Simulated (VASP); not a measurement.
A run of VASP 6.6.1 is set up as follows.

The input POSCAR:

```
CaPd5
1.0
    5.2815477432      0.0000000000      0.0000000000
   -2.6407738716      4.5739545169      0.0000000000
    0.0000000000      0.0000000000      4.4402097450
Ca Pd
1 5
Direct
    0.0000000000      0.0000000000      0.0000000000
    0.5000000000      0.0000000000      0.5000000000
    0.5000000000      0.5000000000      0.5000000000
    0.0000000000      0.5000000000      0.5000000000
    0.3333333333      0.6666666667      0.0000000000
    0.6666666667      0.3333333333      0.0000000000
```

The input INCAR.step1:

```
ALGO     = Normal         # electronic algorithm
EDIFF    = 1E-4           # SCF threshold, eV
ENCUT    = 520            # plane-wave cutoff, eV
GGA      = PE             # functional
ISMEAR   = 0              # smearing method
LASPH    = True           # aspherical terms in the spheres
LCHARG   = False          # write CHGCAR
LREAL    = False          # projectors in reciprocal space
LWAVE    = True           # write WAVECAR
NBANDS   = 39             # bands
NELM     = 100            # most SCF steps
PREC     = Accurate       # precision mode
SIGMA    = 0.1            # smearing width, eV
```

The input INCAR.step2:

```
ALGO     = Normal         # electronic algorithm
EDIFF    = 1E-6           # SCF threshold, eV
ENCUT    = 520            # plane-wave cutoff, eV
ISIF     = 2              # what is computed and relaxed
ISMEAR   = 0              # smearing method
ISTART   = 1            
LASPH    = True           # aspherical terms in the spheres
LCHARG   = False          # write CHGCAR
LMIXTAU  = True         
LREAL    = False          # projectors in reciprocal space
LWAVE    = False          # write WAVECAR
METAGGA  = R2SCAN         # meta-GGA
NBANDS   = 39             # bands
NELM     = 100            # most SCF steps
PREC     = Accurate       # precision mode
SIGMA    = 0.1            # smearing width, eV
```

File KPOINTS:

```
k-points
0
Gamma
  6 6 6
```

Potentials or basis: VASP PAW PBE potentials, release 64 (Ca_sv, Pd).

The run is started by

```bash
$ cat potpaw_PBE.64/Ca_sv/POTCAR potpaw_PBE.64/Pd/POTCAR > POTCAR
$ cp INCAR.step1 INCAR
$ mpirun -np 1 vasp_std > vasp.out
$ cp INCAR.step2 INCAR
$ mpirun -np 1 vasp_std > vasp.out
```

Q: Estimate the pressure.

A: 0.5 GPa.

Q: What does it give for the band gap on the k mesh?

A: Zero (band 30 reaches 7.66 eV, above the bottom of band 31 at 6.61 eV).

Caveat: the PAW data sets were made with another functional, which shifts forces and pressure a little.

Timing: the r2SCAN single point behind this (6 atoms in its input) took 5.1 min (wall time) on one MPI rank of Intel Xeon Platinum 8375C (Ice Lake). The host was shared with other jobs.
